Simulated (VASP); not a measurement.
# HCl on the (0 0 1) face of TiS2, part 2 of 5

Does HCl stick to the (0 0 1) face of TiS2, and does it stay whole? The molecule starts over a hollow site, tilted. The start is a cell from a database of measured crystal structures.

VASP 6.6.1, plane waves and PAW; the level of theory is named at each step.

So far. Step 2 (Relaxing the slab): The run ended after 5 ionic steps, 0.002 eV below its first step, once the forces on the free atoms met EDIFFG = -0.03.

The database entry behind the starting cell is an old determination (1949), so it need not match the best structure at ambient conditions.

### Step 3. Vacuum level and density of states

Level of this step: revPBE with D3(BJ), no spin polarisation; plane waves and PAW (S, Ti) (VASP).

A static run writes the electrostatic potential without exchange and correlation (LVHAR), which is flat in the vacuum and gives the level to count from. The dipole correction cancels the field that unlike faces would set up across the vacuum.

INCAR reads:

```
SYSTEM = TiS2
PREC = Normal
ENCUT = 300
EDIFF = 1E-06
NELM = 120
ISMEAR = 0
SIGMA = 0.05
LREAL = Auto
ALGO = Fast
GGA = RE
IVDW = 12
LORBIT = 11
LWAVE = .FALSE.
LCHARG = .TRUE.
IDIPOL = 3
LDIPOL = .TRUE.
DIPOL = 0.5 0.5 0.431
LVHAR = .TRUE.
LVACPOTAV = .TRUE.
LELF = .TRUE.
NEDOS = 1500
```

POSCAR reads:

```
TiS2
1.0
    6.8240011452      0.0000000000      0.0000000000
   -3.4120005726      5.9097583472      0.0000000000
    0.0000000000      0.0000000000     22.0599000000
S Ti
8 4
Direct
    0.3333333300      0.1666666700      0.3667287700
    0.3333333300      0.6666666700      0.3667287700
    0.8333333300      0.1666666700      0.3667287700
    0.8333333300      0.6666666700      0.3667287700
    0.1666666700      0.3333333300      0.4952479790
    0.1666666700      0.8333333300      0.4952479790
    0.6666666700      0.3333333300      0.4952479790
    0.6666666700      0.8333333300      0.4952479790
    0.0000000000      0.0000000000      0.4310198146
    0.0000000000      0.5000000000      0.4310198146
    0.5000000000      0.0000000000      0.4310198146
    0.5000000000      0.5000000000      0.4310198146
```

KPOINTS reads:

```
Automatic mesh
0
Gamma
3 3 1
0 0 0
```

Potentials, in the order of the species: S and Ti (PBE family, release 64).

On the command line:

```bash
mpirun -np 4 vasp_std
```

Output:

```text
[banner, memory and clock lines left out]
running    4 mpi-ranks, on    1 nodes
 distrk:  each k-point on    4 cores,    1 groups
 distr:  one band on    1 cores,    4 groups

 POSCAR found type information on POSCAR S Ti
 POSCAR found :  2 types and      12 ions
 [... a notice as in an earlier step ...]

 LDA part: xc-table for (Slater+PW92), standard interpolation
 POSCAR, INCAR and KPOINTS ok, starting setup
 FFT: planning ... GRIDC
 FFT: planning ... GRID_SOFT
 FFT: planning ... GRID
 WAVECAR not read
 entering main loop
       N       E                     dE             d eps       ncg     rms          rms(c)
DAV:   1     0.486774667072E+03    0.48677E+03   -0.15749E+04   240   0.761E+02
DAV:   2     0.160885992974E+02   -0.47069E+03   -0.45149E+03   336   0.226E+02
DAV:   3    -0.867972464562E+02   -0.10289E+03   -0.10098E+03   304   0.110E+02
DAV:   4    -0.913946703542E+02   -0.45974E+01   -0.45731E+01   288   0.287E+01
DAV:   5    -0.915452398788E+02   -0.15057E+00   -0.15053E+00   296   0.556E+00    0.360E+01
RMM:   6    -0.783337983370E+02    0.13211E+02   -0.12332E+02   266   0.457E+01    0.133E+01
RMM:   7    -0.759453691769E+02    0.23884E+01   -0.29280E+01   240   0.295E+01    0.156E+01
RMM:   8    -0.757543587846E+02    0.19101E+00   -0.13791E+01   243   0.188E+01    0.957E+00
RMM:   9    -0.755206799052E+02    0.23368E+00   -0.23729E+00   270   0.811E+00    0.139E+00
RMM:  10    -0.755507254557E+02   -0.30046E-01   -0.12705E+00   277   0.414E+00    0.201E+00
RMM:  11    -0.756066855567E+02   -0.55960E-01   -0.12888E+00   282   0.503E+00    0.209E+00
RMM:  12    -0.754806461185E+02    0.12604E+00   -0.19664E-01   249   0.236E+00    0.912E-01
RMM:  13    -0.754905687226E+02   -0.99226E-02   -0.24660E-01   269   0.128E+00    0.541E-01
RMM:  14    -0.754845684539E+02    0.60003E-02   -0.23552E-02   266   0.847E-01    0.307E-01
RMM:  15    -0.754832722872E+02    0.12962E-02   -0.60731E-03   281   0.309E-01    0.123E-01
RMM:  16    -0.754829182387E+02    0.35405E-03   -0.21524E-03   292   0.161E-01    0.107E-01
RMM:  17    -0.754850023819E+02   -0.20841E-02   -0.13804E-02   361   0.349E-01    0.278E-01
RMM:  18    -0.754841523686E+02    0.85001E-03   -0.87057E-04   268   0.114E-01    0.182E-01
RMM:  19    -0.754839657709E+02    0.18660E-03   -0.37321E-03   333   0.172E-01    0.598E-02
RMM:  20    -0.754841298692E+02   -0.16410E-03   -0.19724E-04   274   0.551E-02    0.483E-02
RMM:  21    -0.754842988383E+02   -0.16897E-03   -0.33904E-05   278   0.324E-02    0.187E-02
RMM:  22    -0.754844905854E+02   -0.19175E-03   -0.71014E-05   287   0.261E-02    0.258E-02
RMM:  23    -0.754844885489E+02    0.20365E-05   -0.19107E-05   256   0.181E-02    0.127E-02
RMM:  24    -0.754845300458E+02   -0.41497E-04   -0.18589E-05   254   0.116E-02    0.112E-02
RMM:  25    -0.754845353338E+02   -0.52879E-05   -0.13917E-05   264   0.150E-02    0.937E-03
RMM:  26    -0.754845402243E+02   -0.48905E-05   -0.16625E-06   166   0.441E-03    0.955E-03
RMM:  27    -0.754845438221E+02   -0.35978E-05   -0.10664E-06   156   0.410E-03    0.451E-03
RMM:  28    -0.754845439238E+02   -0.10167E-06   -0.12741E-06   152   0.462E-03
|                                                                             |
|           W    W    AA    RRRRR   N    N  II  N    N   GGGG   !!!           |
|           W    W   A  A   R    R  NN   N  II  NN   N  G    G  !!!           |
|           W    W  A    A  R    R  N N  N  II  N N  N  G       !!!           |
|           W WW W  AAAAAA  RRRRR   N  N N  II  N  N N  G  GGG   !            |
|           WW  WW  A    A  R   R   N   NN  II  N   NN  G    G                |
|           W    W  A    A  R    R  N    N  II  N    N   GGGG   !!!           |
|                                                                             |
|     Did not find any points to average over, which means that no vacuum     |
|     field-free region was found. Please increase the size of  your cell     |
|     in the dimension of the dipole correction to obtain accurate            |
|     workfunction values.                                                    |
|                                                                             |

   1 F= -.82096657E+02 E0= -.82089208E+02  d E =-.148992E-01
```

Wall time 17 s (4 MPI ranks of Intel Xeon Platinum 8259CL at 2.50GHz (Skylake/Cascade Lake), shared host); peak memory 0.7 GiB; 67 s of CPU time.

OUTCAR, selected parts (step 3):

```text
 Subroutine GETGRP returns: Found  6 space group operations
 (whereof  6 operations were pure point group operations)

The static configuration has the point symmetry C_3v.

 Found      3 irreducible k-points:

   k-points           NKPTS =      3   k-points in BZ     NKDIM =      3   number of bands    NBANDS=     40

   NELECT =      64.0000    total number of electrons

 dipolmoment           0.000000      0.000000     -0.000814 electrons x Angstroem

 E-fermi :  -3.2034

 k-point     1 :       0.0000    0.0000    0.0000
  band No.  band energies     occupation
    ...
     31      -3.2026      0.98143
     32      -3.2026      0.98134
     33      -3.1888      0.67911
     34      -3.1888      0.67905
     35      -3.1888      0.67905
     36      -2.8392      0.00000
     37      -2.8392      0.00000
     38      -2.1945      0.00000
     39      -1.8471      0.00000
     40      -1.8468      0.00000

 k-point     2 :       0.3333   -0.0000    0.0000
  band No.  band energies     occupation
    ...
     28      -5.0090      2.00000
     29      -4.6701      2.00000
     30      -4.5946      2.00000
     31      -4.1707      2.00000
     32      -4.0934      2.00000
     33      -3.0377      0.00000
     34      -2.7166      0.00000
     35      -2.5010      0.00000
     36      -2.5010      0.00000
     37      -2.0402      0.00000
    ...

 Edisp (eV)   -6.61211

  Total      -5.36521    -5.36521    -0.34800     0.00000     0.00000     0.00000
  in kB      -9.66240    -9.66240    -0.62672     0.00000     0.00000     0.00000
  external pressure =       -6.65 kB  Pullay stress =        0.00 kB

 POSITION                                       TOTAL-FORCE (eV/Angst)
 -----------------------------------------------------------------------------------
      1.70600      0.98496      8.09000         0.000000     -0.000000     -0.001437
     -0.00000      3.93984      8.09000         0.000000      0.000000     -0.001437
      5.11800      0.98496      8.09000         0.000000     -0.000000     -0.001437
      3.41200      3.93984      8.09000         0.000000      0.000000     -0.001437
      0.00000      1.96992     10.92512        -0.000000      0.000000      0.010077
     -1.70600      4.92480     10.92512        -0.000000      0.000000      0.010077
      3.41200      1.96992     10.92512        -0.000000      0.000000      0.010077
      1.70600      4.92480     10.92512         0.000000      0.000000      0.010077
      0.00000      0.00000      9.50825        -0.000000     -0.000000     -0.008639
     -1.70600      2.95488      9.50825        -0.000000     -0.000000     -0.008639
      3.41200      0.00000      9.50825        -0.000000     -0.000000     -0.008639
      1.70600      2.95488      9.50825        -0.000000     -0.000000     -0.008639
 -----------------------------------------------------------------------------------
    total drift:                               -0.000003     -0.000003     -0.038284

  FREE ENERGIE OF THE ION-ELECTRON SYSTEM (eV)
  ---------------------------------------------------
  free  energy   TOTEN  =       -82.0966574378 eV

  energy  without entropy=      -82.0817582131  energy(sigma->0) =      -82.08920783

 vacuum level on the upper side and lower side of the slab         2.466         2.470

 total charge
# of ion       s       p       d       tot
------------------------------------------
    1        1.359   2.381   0.000   3.740
    2        1.359   2.381   0.000   3.740
    3        1.359   2.381   0.000   3.740
    4        1.359   2.381   0.000   3.740
    5        1.359   2.381   0.000   3.740
    6        1.359   2.381   0.000   3.740
    7        1.359   2.381   0.000   3.740
    8        1.359   2.381   0.000   3.740
    9        0.448   0.788   2.401   3.638
   10        0.448   0.788   2.401   3.638
   11        0.448   0.788   2.401   3.638
   12        0.448   0.788   2.401   3.638
--------------------------------------------------
tot         12.667  22.200   9.606  44.472

[... 5 parts as in an earlier step ...]

[... 3 further parts left out ...]
```

The DOS at the Fermi level is high for the number of transition-metal atoms. It is one value on this mesh and may be a narrow spike; if it stands, a magnetic instability is possible, which a run without spin can't show.

Numbers from this step:

```yaml
electronic_cycles: 28
dos_at_the_fermi_level: 11.24 states/eV/cell
dipole_moment: 0, 0, -8.14e-4 e·Å
vacuum_levels: 2.466, 2.47 eV
work_functions_of_the_upper_and_lower_face: 5.669, 5.673 eV
```

The density of states has structure finer than the step of the table below, so its rows give means over 0.5 eV, whole bins alone (the curve runs from -12.0 to 2.26 eV). Peaks (eV: height): total -2.77: 41.9, -2.43: 40.6, 0.71: 44.9, 1.43: 43.4; S s -11.92: 27.2; S p -4.07: 14.0, -2.77: 15.6, -2.43: 16.9, -1.87: 15.9; Ti s -4.69: 3.6, -4.37: 1.29, -4.23: 1.42, -3.72: 1.77; Ti p -4.07: 4.42, -2.46: 1.94, -1.87: 2.99, -1.40: 2.84.

The density of states by energy, zero at the Fermi level; means over each step; values in states/eV/cell:

| energy (eV) | total | S s | S p | Ti s | Ti p | Ti d |
| --- | --- | --- | --- | --- | --- | --- |
| -6.0 | 0 | 0 | 0 | 0 | 0 | 0 |
| -5.5 | 0.0577 | 2.5e-4 | 0.0189 | 0.00887 | 0 | 0.00722 |
| -5.0 | 1.50 | 0.00832 | 0.489 | 0.224 | 0.00431 | 0.188 |
| -4.5 | 8.90 | 0.142 | 2.96 | 0.980 | 0.206 | 1.23 |
| -4.0 | 17.4 | 0.265 | 6.23 | 0.664 | 1.41 | 2.29 |
| -3.5 | 5.63 | 0.119 | 1.95 | 0.236 | 0.152 | 1.40 |
| -3.0 | 16.8 | 0.114 | 6.20 | 0.136 | 0.708 | 4.61 |
| -2.5 | 17.7 | 0.143 | 6.94 | 0.322 | 0.753 | 4.89 |
| -2.0 | 11.8 | 0.165 | 5.15 | 0.0837 | 0.821 | 1.77 |
| -1.5 | 7.41 | 0.0365 | 3.69 | 0.0188 | 0.691 | 0.553 |
| -1.0 | 7.98 | 0.0206 | 3.99 | 0 | 0.573 | 0.818 |
| -0.5 | 3.8e-4 | 0 | 1.6e-4 | 0 | 2.6e-5 | 1.1e-4 |
| 0.0 | 4.85 | 0.0375 | 0.874 | 0.0831 | 0.0541 | 2.78 |
| 0.5 | 10.4 | 0.0377 | 0.822 | 0.0937 | 0.124 | 7.84 |
| 1.0 | 7.20 | 0.00776 | 1.08 | 0.0418 | 0.132 | 4.91 |
| 1.5 | 10.5 | 0.00479 | 1.04 | 0.00487 | 0.146 | 8.11 |
| 2.0 | 0 | 0 | 0 | 0 | 0 | 0 |

Zero at the Fermi level. Planar average of the electrostatic potential against height:

| height (Å) | planar average of the electrostatic potential (eV) |
| --- | --- |
| 0 | 5.67 |
| 1 | 5.67 |
| 2 | 5.67 |
| 3 | 5.67 |
| 4 | 5.67 |
| 5 | 5.67 |
| 6 | 5.61 |
| 7 | 4.26 |
| 8 | -11.3 |
| 9 | -3.39 |
| 10 | -3.38 |
| 11 | -11.5 |
| 12 | 4.17 |
| 13 | 5.61 |
| 14 | 5.67 |
| 15 | 5.67 |
| 16 | 5.67 |
| 17 | 5.67 |
| 18 | 5.67 |
| 19 | 5.67 |
| 20 | 5.67 |
| 21 | 5.67 |

Density of states in the PAW spheres, an atom over height of the layer and energy from the Fermi level.

Ten even steps from '0' (0.00 states/eV) to '9' (2.24 states/eV), each cell a mean:
```
040
030
000
111
212
212
333
232
595
232
121
343
232
121
000
000
000
000
000
000
000
000
```
Columns: height of the layer (Å) from 8.1 to 10.9; rows upwards: energy from the Fermi level (eV) from -7.9 to 0.5.

Valence density in the ca plane at fractional y = 0.000, with atoms of Ti within 0.2 Å of it. It is the smooth field of the valence electrons, not physical close to the nuclei.

Ten steps, logarithmic in the rise over the least value, from '0' (0.0 e/Å³) to '9' (1.0 e/Å³), each cell a mean:
```
00000000000000001234557998755432100000000000
00000000000000001345667777666542100000000000
00000000000000012456777666777653200000000000
00000000000000012467887666788764210000000000
00000000000000012467887666788764210000000000
00000000000000012467777666777754210000000000
00000000000000002356677767776543100000000000
00000000000000001234567888765432100000000000
00000000000000001234457999654421000000000000
00000000000000001234557998755432100000000000
00000000000000001345667777766542100000000000
00000000000000012456777666777653200000000000
00000000000000012467887666788764210000000000
00000000000000012467887666788764210000000000
00000000000000012467777666777754210000000000
00000000000000002356677667776543100000000000
00000000000000001234567888765432100000000000
00000000000000001234457999654421000000000000
```
Columns run along c (16.0 Å, from fractional 0.04 to 0.76 of the cell), rows up along a (6.8 Å). Atoms in or near the plane, at fractional coordinates: Ti at (0.43, 0.00), Ti at (0.43, 0.50).

ELF in the ca plane at fractional y = 0.000, with atoms of Ti within 0.2 Å of it. It is the smooth field of the valence electrons, not physical close to the nuclei.

Values, 10 rows by 16 columns, each cell a mean:
```
0.00 0.00 0.00 0.00 0.00 0.01 0.08 0.22 0.05 0.10 0.21 0.05 0.00 0.00 0.00 0.00
0.00 0.00 0.00 0.00 0.00 0.06 0.45 0.71 0.32 0.45 0.69 0.34 0.03 0.00 0.00 0.00
0.00 0.00 0.00 0.00 0.00 0.12 0.61 0.79 0.44 0.57 0.78 0.50 0.06 0.00 0.00 0.00
0.00 0.00 0.00 0.00 0.00 0.03 0.30 0.58 0.22 0.33 0.56 0.21 0.02 0.00 0.00 0.00
0.00 0.00 0.00 0.00 0.00 0.00 0.04 0.10 0.02 0.03 0.11 0.02 0.00 0.00 0.00 0.00
0.00 0.00 0.00 0.00 0.00 0.01 0.08 0.22 0.05 0.10 0.21 0.05 0.00 0.00 0.00 0.00
0.00 0.00 0.00 0.00 0.00 0.06 0.45 0.71 0.32 0.45 0.69 0.34 0.03 0.00 0.00 0.00
0.00 0.00 0.00 0.00 0.00 0.12 0.61 0.79 0.44 0.57 0.78 0.50 0.06 0.00 0.00 0.00
0.00 0.00 0.00 0.00 0.00 0.03 0.30 0.58 0.22 0.33 0.56 0.21 0.02 0.00 0.00 0.00
0.00 0.00 0.00 0.00 0.00 0.00 0.04 0.10 0.02 0.03 0.11 0.02 0.00 0.00 0.00 0.00
```
Columns run along c (16.0 Å, from fractional 0.04 to 0.76 of the cell), rows up along a (6.8 Å). Atoms in or near the plane, at fractional coordinates: Ti at (0.43, 0.00), Ti at (0.43, 0.50).

Electrostatic potential energy in the ca plane at fractional y = 0.000, with atoms of Ti within 0.2 Å of it. With pseudopotentials it is smooth inside the atoms' cores, unlike the true potential.

Ten even steps from '0' (-13 eV) to '9' (2 eV), each cell a mean:
```
99999999999999999998630000047899999999999999
99999999999999999998741000257899999999999999
99999999999999999987654323566789999999999999
99999999999999999975556666654689999999999999
99999999999999999875456777644579999999999999
99999999999999999986555545555689999999999999
99999999999999999988753111367899999999999999
99999999999999999998731000147899999999999999
99999999999999999998620000037899999999999999
99999999999999999998630000047899999999999999
99999999999999999998741000257899999999999999
99999999999999999987654323466789999999999999
99999999999999999975556666654689999999999999
99999999999999999875456777644579999999999999
99999999999999999986555545555689999999999999
99999999999999999988753111367899999999999999
99999999999999999998730000147899999999999999
99999999999999999998620000037899999999999999
```
Columns run along c (16.0 Å, from fractional 0.04 to 0.76 of the cell; values clipped at the 3rd and 97th percentile), rows up along a (6.8 Å). Atoms in or near the plane, at fractional coordinates: Ti at (0.43, 0.00), Ti at (0.43, 0.50).

The map of layer states is cut here 0.5 eV above the Fermi level, so it leaves out the states above that.

The vacuum level lies 5.67 eV above the Fermi level at the upper face; both faces agree, as the slab has next to no dipole.

The program found no field-free point at its default tolerance, but its printed level agrees with the flat part of the planar average.

On this mesh the fine structure of the density of states is sampling noise, and high empty states may be cut by the number of bands.

[end of part 2 of 5]

[Lines on the potential files, build, host, timing and source positions are cut from VASP's logs without a mark.]

[Logs are printed without paths, hosts, clocks, repeated set-up lines and the standing remarks that a program may print on its own settings, such as how far it seeks lower states.]

[Hosts, paths, dates, database ids (printed as entryN), source tags and the programs' standing remarks are cut or masked in the printed files.]

[Runs that stopped without an error message from VASP are left out.]

[In band tables of VASP the shares of atoms and orbitals are scaled to a sum of 1 inside the atoms' spheres.]
